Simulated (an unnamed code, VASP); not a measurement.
# Cross-check of Ba2FeMoO6 between VASP and the unnamed code

Aim: how closely do two programs agree when they are given the same cell, functional and k mesh?

Main program and level: unnamed code; plane waves, with VASP 6.6.1 beside it; single point at PBE, DFT+U.

## Step 1: The structure

It takes space group Fm-3m (No. 225, cubic). Conventional cell: a = 8.069 Å, b = 8.069 Å, c = 8.069 Å, α = 90.00°, β = 90.00°, γ = 90.00°. Ba has 12 O at 2.85 Å nearest. Nearest to Fe lie 6 O at 2.07 Å. Mo has 6 O at 1.96 Å nearest. O has 1 Mo at 1.96 Å and 1 Fe at 2.07 Å and 4 Ba at 2.85 Å nearest. Farther neighbours and most contacts between anions are not listed.

Structure file:

```cif
data_structure
_symmetry_space_group_name_H-M 'Fm-3m'
_symmetry_Int_Tables_number 225
_cell_length_a 8.0690
_cell_length_b 8.0690
_cell_length_c 8.0690
_cell_angle_alpha 90.000
_cell_angle_beta 90.000
_cell_angle_gamma 90.000
_cell_volume 525.36
loop_
_atom_site_label
_atom_site_type_symbol
_atom_site_symmetry_multiplicity
_atom_site_Wyckoff_symbol
_atom_site_fract_x
_atom_site_fract_y
_atom_site_fract_z
_atom_site_occupancy
Ba1 Ba 8 c 0.25000 0.75000 0.75000 1
Fe1 Fe 4 b 0.50000 0.00000 0.00000 1
Mo1 Mo 4 a 0.00000 0.00000 0.00000 1
O1 O 24 e 0.24320 0.00000 0.00000 1
```

## Step 2: VASP: single point, PBE, DFT+U

A single point gives forces, pressure and levels at one fixed geometry, so differences don't come from the geometry; what else differs is listed under the comparison.

Lines of VASP's logs that name or quote its potential files are left out.

File INCAR:

```
SYSTEM = Ba2FeMoO6
PREC = Normal
ENCUT = 480
EDIFF = 1E-06
NELM = 150
ISMEAR = -1
SIGMA = 0.05
LREAL = .FALSE.
ALGO = Normal
GGA = PE
NBANDS = 49
ISPIN = 2
MAGMOM = 0 0 4 2 0 0 0 0 0 0
LDAU = .TRUE.
LDAUTYPE = 2
LDAUL = -1 2 2 -1
LDAUU = 0 4.5 2 0
LDAUJ = 0 0 0 0
LDAUPRINT = 1
LASPH = .TRUE.
LMAXMIX = 4
LORBIT = 11
LWAVE = .FALSE.
LCHARG = .TRUE.
KPAR = 4
AMIX = 0.2
BMIX = 1E-04
AMIX_MAG = 0.8
BMIX_MAG = 1E-04
```

File POSCAR:

```
Ba2FeMoO6
1.0
    0.0000000000      4.0345000000      4.0345000000
    4.0345000000      0.0000000000      4.0345000000
    4.0345000000      4.0345000000      0.0000000000
Ba Fe Mo O
2 1 1 6
Direct
    0.2500000000      0.2500000000      0.2500000000
    0.7500000000      0.7500000000      0.7500000000
    0.5000000000      0.5000000000      0.5000000000
    0.0000000000      0.0000000000      0.0000000000
    0.7568000000      0.2432000000      0.2432000000
    0.2432000000      0.7568000000      0.2432000000
    0.2432000000      0.7568000000      0.7568000000
    0.7568000000      0.2432000000      0.7568000000
    0.2432000000      0.2432000000      0.7568000000
    0.7568000000      0.7568000000      0.2432000000
```

File KPOINTS:

```
Automatic mesh
0
Gamma
8 8 8
0 0 0
```

The projector-augmented-wave data sets are Ba_sv, Fe, Mo_sv and O (PBE family, release 64).

Launch:

```console
$ mpirun -np 4 vasp_std
```

Numbers of over 12 decimals in the logs are rounded to 6 here.

The log of the run:

```text
[banner, memory and clock lines left out]
running    4 mpi-ranks, on    1 nodes
 distrk:  each k-point on    1 cores,    4 groups
 distr:  one band on    1 cores,    1 groups

 POSCAR found type information on POSCAR BaFeMoO
 POSCAR found :  4 types and      10 ions
 LDA part: xc-table for (Slater+PW92), standard interpolation
 POSCAR, INCAR and KPOINTS ok, starting setup
 FFT: planning ... GRIDC
 FFT: planning ... GRID_SOFT
 FFT: planning ... GRID
 WAVECAR not read
 entering main loop
       N       E                     dE             d eps       ncg     rms          rms(c)
DAV:   1     0.795945335238E+03    0.79595E+03   -0.37509E+04  5684   0.153E+03
DAV:   2    -0.829856239009E+01   -0.80424E+03   -0.76275E+03  6683   0.415E+02
DAV:   3    -0.857468358340E+02   -0.77448E+02   -0.76336E+02  6935   0.144E+02
DAV:   4    -0.888333433107E+02   -0.30865E+01   -0.30564E+01  8544   0.267E+01
DAV:   5    -0.889199573125E+02   -0.86614E-01   -0.86466E-01  7651   0.376E+00    0.554E+01
DAV:   6    -0.723053046278E+02    0.16615E+02   -0.38433E+01  8093   0.426E+01    0.357E+01
DAV:   7    -0.714112325627E+02    0.89407E+00   -0.17680E+01  8448   0.407E+01    0.285E+01
DAV:   8    -0.710662908771E+02    0.34494E+00   -0.37087E+00  8507   0.223E+01    0.175E+01
DAV:   9    -0.711497366418E+02   -0.83446E-01   -0.64866E-01  6612   0.394E+00    0.121E+01
DAV:  10    -0.711942109443E+02   -0.44474E-01   -0.83684E-01  8059   0.110E+01    0.476E+00
DAV:  11    -0.711402647160E+02    0.53946E-01   -0.27317E-01  7940   0.566E+00    0.185E+00
DAV:  12    -0.711587806908E+02   -0.18516E-01   -0.18849E-02  7526   0.726E-01    0.110E+00
DAV:  13    -0.711751327249E+02   -0.16352E-01   -0.20562E-02  7339   0.978E-01    0.463E-01
DAV:  14    -0.711748150893E+02    0.31764E-03   -0.57086E-03  8238   0.845E-01    0.184E-01
DAV:  15    -0.711750209488E+02   -0.20586E-03   -0.97627E-04  8228   0.260E-01    0.133E-01
DAV:  16    -0.711750618853E+02   -0.40937E-04   -0.40179E-04  8327   0.244E-01    0.551E-02
DAV:  17    -0.711750862924E+02   -0.24407E-04   -0.50718E-05  7363   0.480E-02    0.306E-02
DAV:  18    -0.711750883661E+02   -0.20737E-05   -0.20316E-05  8141   0.373E-02    0.101E-02
DAV:  19    -0.711750892260E+02   -0.85994E-06   -0.89402E-06  7741   0.263E-02
   1 F= -.71175089E+02 E0= -.71169739E+02  d E =-.107007E-01  mag=     4.0002
```

From OUTCAR (step 2):

```text
ion  position               nearest neighbor table
   1  0.250  0.250  0.250-   5 2.85   8 2.85  10 2.85   6 2.85   7 2.85  10 2.85   7 2.85   8 2.85
                             9 2.85   5 2.85   6 2.85   9 2.85   4 3.49   4 3.49   4 3.49   3 3.49
   2  0.750  0.750  0.750-   7 2.85   8 2.85  10 2.85   5 2.85   6 2.85  10 2.85   5 2.85   8 2.85
                             9 2.85   6 2.85   7 2.85   9 2.85   3 3.49   3 3.49   4 3.49   3 3.49
   3  0.500  0.500  0.500-   5 2.07   6 2.07   7 2.07   8 2.07   9 2.07  10 2.07   1 3.49   1 3.49
                             1 3.49   2 3.49   2 3.49   2 3.49   2 3.49   1 3.49
   4  0.000  0.000  0.000-   5 1.96   6 1.96   7 1.96   8 1.96   9 1.96  10 1.96   2 3.49   2 3.49
                             2 3.49   1 3.49   1 3.49   1 3.49   2 3.49   1 3.49
   5  0.757  0.243  0.243-   4 1.96   3 2.07   1 2.85   2 2.85   2 2.85   1 2.85
   6  0.243  0.757  0.243-   4 1.96   3 2.07   1 2.85   2 2.85   2 2.85   1 2.85
   7  0.243  0.757  0.757-   4 1.96   3 2.07   2 2.85   2 2.85   1 2.85   1 2.85
   8  0.757  0.243  0.757-   4 1.96   3 2.07   2 2.85   2 2.85   1 2.85   1 2.85
   9  0.243  0.243  0.757-   4 1.96   3 2.07   1 2.85   2 2.85   2 2.85   1 2.85
  10  0.757  0.757  0.243-   4 1.96   3 2.07   2 2.85   2 2.85   1 2.85   1 2.85

  LATTYP: Found a face centered cubic cell.
 ALAT       =     8.0690000000

 Subroutine GETGRP returns: Found 48 space group operations
 (whereof 48 operations were pure point group operations)

The static configuration has the point symmetry O_h .

 Found     29 irreducible k-points:

   k-points           NKPTS =     29   k-points in BZ     NKDIM =     29   number of bands    NBANDS=     49

   dimension x,y,z NGX =    32 NGY =   32 NGZ =   32
   dimension x,y,z NGXF=    64 NGYF=   64 NGZF=   64

   ENCUT  =  480.0 eV  35.28 Ry    5.94 a.u.  10.19 10.19 10.19*2*pi/ulx,y,z

   NELECT =      78.0000    total number of electrons

 k-points in reciprocal lattice and weights: Automatic mesh
   0.00000000  0.00000000  0.00000000       0.002
   0.12500000  0.00000000  0.00000000       0.016
   0.25000000  0.00000000  0.00000000       0.016
   0.37500000  0.00000000  0.00000000       0.016
   0.50000000  0.00000000  0.00000000       0.008
   0.12500000  0.12500000  0.00000000       0.012
   0.25000000  0.12500000  0.00000000       0.047
   0.37500000  0.12500000  0.00000000       0.047
   0.50000000  0.12500000  0.00000000       0.047
[...]
-0.37500000  0.50000000  0.12500000       0.023
  -0.25000000  0.50000000  0.25000000       0.012

atom =   3  type =  2  l = 2

 onsite density matrix

spin component  1

  0.9733 -0.0000 -0.0000  0.0000 -0.0000
 -0.0000  0.9733 -0.0000 -0.0000 -0.0000
 -0.0000 -0.0000  1.0354 -0.0000 -0.0000
  0.0000 -0.0000 -0.0000  0.9733 -0.0000
 -0.0000 -0.0000 -0.0000 -0.0000  1.0354

spin component  2

  0.1888  0.0000  0.0000 -0.0000  0.0000
  0.0000  0.1888  0.0000  0.0000  0.0000
  0.0000  0.0000  0.1728 -0.0000  0.0000
 -0.0000  0.0000 -0.0000  0.1888  0.0000
  0.0000  0.0000  0.0000  0.0000  0.1728

 occupancies and eigenvectors

  o =  0.1728  v =  0.0000  0.0000  0.0000  0.0000  0.0000  0.0000  0.0000 -0.0307  0.0000  0.9995      0.0000  0.0000  0.0000  0.0000  0.0000  0.0000  0.0000  0.0000  0.0000  0.0000
  o =  0.1728  v =  0.0000  0.0000  0.0000  0.0000  0.0000  0.0000 -0.0000 -0.9995 -0.0000 -0.0307      0.0000  0.0000  0.0000  0.0000  0.0000  0.0000  0.0000  0.0000  0.0000  0.0000
  o =  0.1888  v =  0.0000  0.0000  0.0000  0.0000  0.0000  0.0000 -0.0392 -0.0000  0.9992 -0.0000      0.0000  0.0000  0.0000  0.0000  0.0000  0.0000  0.0000  0.0000  0.0000  0.0000
  o =  0.1888  v =  0.0000  0.0000  0.0000  0.0000  0.0000  0.0000  0.9992 -0.0000  0.0392 -0.0000      0.0000  0.0000  0.0000  0.0000  0.0000  0.0000  0.0000  0.0000  0.0000  0.0000
  o =  0.1888  v =  0.0000  0.0000  0.0000  0.0000  0.0000  1.0000  0.0000  0.0000  0.0000  0.0000      0.0000  0.0000  0.0000  0.0000  0.0000  0.0000  0.0000  0.0000  0.0000  0.0000
[...]
o =  0.4146  v =  0.0000  0.0000  0.0000  0.0000  0.0000  0.0000 -0.8708  0.0000  0.4916 -0.0000      0.0000  0.0000  0.0000  0.0000  0.0000  0.0000  0.0000  0.0000  0.0000  0.0000
  o =  0.4146  v =  0.0000  0.0000  0.0000  0.0000  0.0000  0.0000 -0.4916 -0.0000 -0.8708  0.0000      0.0000  0.0000  0.0000  0.0000  0.0000  0.0000  0.0000  0.0000  0.0000  0.0000
  o =  0.4146  v =  0.0000  0.0000  0.0000  0.0000  0.0000  1.0000  0.0000  0.0000  0.0000  0.0000      0.0000  0.0000  0.0000  0.0000  0.0000  0.0000  0.0000  0.0000  0.0000  0.0000
  o =  0.4172  v =  0.0000  0.0000  0.0083 -0.0000 -1.0000  0.0000  0.0000  0.0000  0.0000  0.0000      0.0000  0.0000  0.0000  0.0000  0.0000  0.0000  0.0000  0.0000  0.0000  0.0000
  o =  0.4172  v =  0.0000 -0.0000  1.0000  0.0000  0.0083  0.0000  0.0000  0.0000  0.0000  0.0000      0.0000  0.0000  0.0000  0.0000  0.0000  0.0000  0.0000  0.0000  0.0000  0.0000

 average (electrostatic) potential at core
       1 -33.3105       2 -33.3105       3 -46.3387       4 -78.7302       5 -70.0669
       6 -70.0669       7 -70.0669       8 -70.0669       9 -70.0669      10 -70.0669

 E-fermi :   5.6384

 spin component 1
 k-point     1 :       0.0000    0.0000    0.0000
  band No.  band energies     occupation
    ...
     37       3.0569      1.00000
     38       3.0569      1.00000
     39       3.3676      1.00000
     40       3.3676      1.00000
     41       3.3676      1.00000
     42       6.5482      0.00000
     43       6.5482      0.00000
     44       6.5482      0.00000
     45       8.5030      0.00000
     46       8.5030      0.00000
    ...

 k-point     2 :       0.1250    0.0000    0.0000
  band No.  band energies     occupation
    ...
     37       3.1046      1.00000
     38       3.1047      1.00000
     39       3.2837      1.00000
     40       3.2837      1.00000
     41       3.3238      1.00000
     42       6.5615      0.00000
     43       6.5835      0.00000
     44       6.5835      0.00000
     45       8.7224      0.00000
     46       8.7224      0.00000
    ...

 k-point     3 :       0.2500    0.0000    0.0000
  band No.  band energies     occupation
    ...
     37       3.0089      1.00000
     38       3.0089      1.00000
     39       3.2027      1.00000
     40       3.3314      1.00000
     41       3.3314      1.00000
     42       6.5914      0.00000
     43       6.6412      0.00000
     44       6.6412      0.00000
     45       9.3078      0.00000
     46       9.3078      0.00000
    ...

 k-point     4 :       0.3750    0.0000    0.0000
  band No.  band energies     occupation
    ...
     37       2.7949      1.00000
     38       2.7949      1.00000
     39       3.0361      1.00000
     40       3.5375      1.00000
     41       3.5375      1.00000
     42       6.6185      0.00000
     43       6.6735      0.00000
     44       6.6735      0.00000
     45      10.0661      0.00000
     46      10.0661      0.00000
    ...

 k-point     5 :       0.5000    0.0000    0.0000
  band No.  band energies     occupation
    ...
     37       2.6999      1.00000
     38       2.6999      1.00000
     39       2.9199      1.00000
     40       3.6323      1.00000
     41       3.6323      1.00000
     42       6.6290      0.00000
     43       6.6813      0.00000
     44       6.6813      0.00000
     45      10.3398      0.00000
     46      10.3398      0.00000
    ...

 k-point     6 :       0.1250    0.1250    0.0000
  band No.  band energies     occupation
    ...
     37       2.9783      1.00000
     38       3.0734      1.00000
     39       3.2348      1.00000
     40       3.2348      1.00000
     41       3.3549      1.00000
     42       6.5117      0.00000
     43       6.6295      0.00000
     44       6.6295      0.00000
     45       8.7797      0.00000
     46       8.8013      0.00000
    ...

  Total        3.6154335      3.6154335      3.6154335      0.0000000      0.0000000      0.0000000
  in kB       44.1033735     44.1033735     44.1033735      0.0000000      0.0000000      0.0000000
  external PRESSURE =      44.1033735 kB  Pullay stress =       0.0000000 kB

  energy-cutoff  :      480.00
  volume of cell :      131.34
      direct lattice vectors                 reciprocal lattice vectors
     0.000000000  4.034500000  4.034500000    -0.123931094  0.123931094  0.123931094
     4.034500000  0.000000000  4.034500000     0.123931094 -0.123931094  0.123931094
     4.034500000  4.034500000  0.000000000     0.123931094  0.123931094 -0.123931094

 POSITION                                       TOTAL-FORCE (eV/Angst)
 -----------------------------------------------------------------------------------
      2.01725      2.01725      2.01725        -0.000000     -0.000000      0.000000
      6.05175      6.05175      6.05175         0.000000     -0.000000      0.000000
      4.03450      4.03450      4.03450        -0.000000     -0.000000      0.000000
      0.00000      0.00000      0.00000        -0.000000     -0.000000      0.000000
      1.96238      4.03450      4.03450         0.114721     -0.000000      0.000000
      4.03450      1.96238      4.03450        -0.000000      0.114721      0.000000
      6.10662      4.03450      4.03450        -0.114721     -0.000000      0.000000
      4.03450      6.10662      4.03450        -0.000000     -0.114721      0.000000
      4.03450      4.03450      1.96238        -0.000000     -0.000000      0.114721
      4.03450      4.03450      6.10662        -0.000000     -0.000000     -0.114721
 -----------------------------------------------------------------------------------
    total drift:                               -0.000000     -0.000000     -0.000000

  FREE ENERGIE OF THE ION-ELECTRON SYSTEM (eV)
  ---------------------------------------------------
  free  energy   TOTEN  =       -71.1750892260 eV

  energy  without entropy=      -71.1643885461  energy(sigma->0) =      -71.16973889

 total charge
# of ion       s       p       d       tot
------------------------------------------
    1        2.005   5.646   0.312   7.963
    2        2.005   5.646   0.312   7.963
    3        0.327   0.456   5.879   6.661
    4        2.367   6.346   3.539  12.252
    5        1.568   3.465   0.000   5.033
    6        1.568   3.465   0.000   5.033
    7        1.568   3.465   0.000   5.033
    8        1.568   3.465   0.000   5.033
    9        1.568   3.465   0.000   5.033
   10        1.568   3.465   0.000   5.033
--------------------------------------------------
tot         16.111  38.886  10.041  65.038

 magnetization (x)
# of ion       s       p       d       tot
------------------------------------------
    1       -0.000   0.000  -0.006  -0.007
    2       -0.000   0.000  -0.006  -0.007
    3        0.018   0.021   4.074   4.113
    4        0.002   0.003  -0.508  -0.502
    5        0.006   0.068   0.000   0.074
    6        0.006   0.068   0.000   0.074
    7        0.006   0.068   0.000   0.074
    8        0.006   0.068   0.000   0.074
    9        0.006   0.068   0.000   0.074
   10        0.006   0.068   0.000   0.074
--------------------------------------------------
tot          0.054   0.432   3.553   4.039

[... 6 further parts left out ...]
```

The magnetic state follows from one typed start and may not be the lowest. Harder data sets than Ba_sv exist (the GW ones), and pressures, volumes and forces can shift noticeably with them.

[end of part 1 of 2]

[Lines on the potential files, build, host, timing and source positions are cut from VASP's logs without a mark.]

[Logs are printed without paths, hosts, clocks, repeated set-up lines and the standing remarks that a program may print on its own settings, such as how far it seeks lower states.]

[Hosts, paths, dates, database ids (printed as entryN), source tags and the programs' standing remarks are cut or masked in the printed files.]
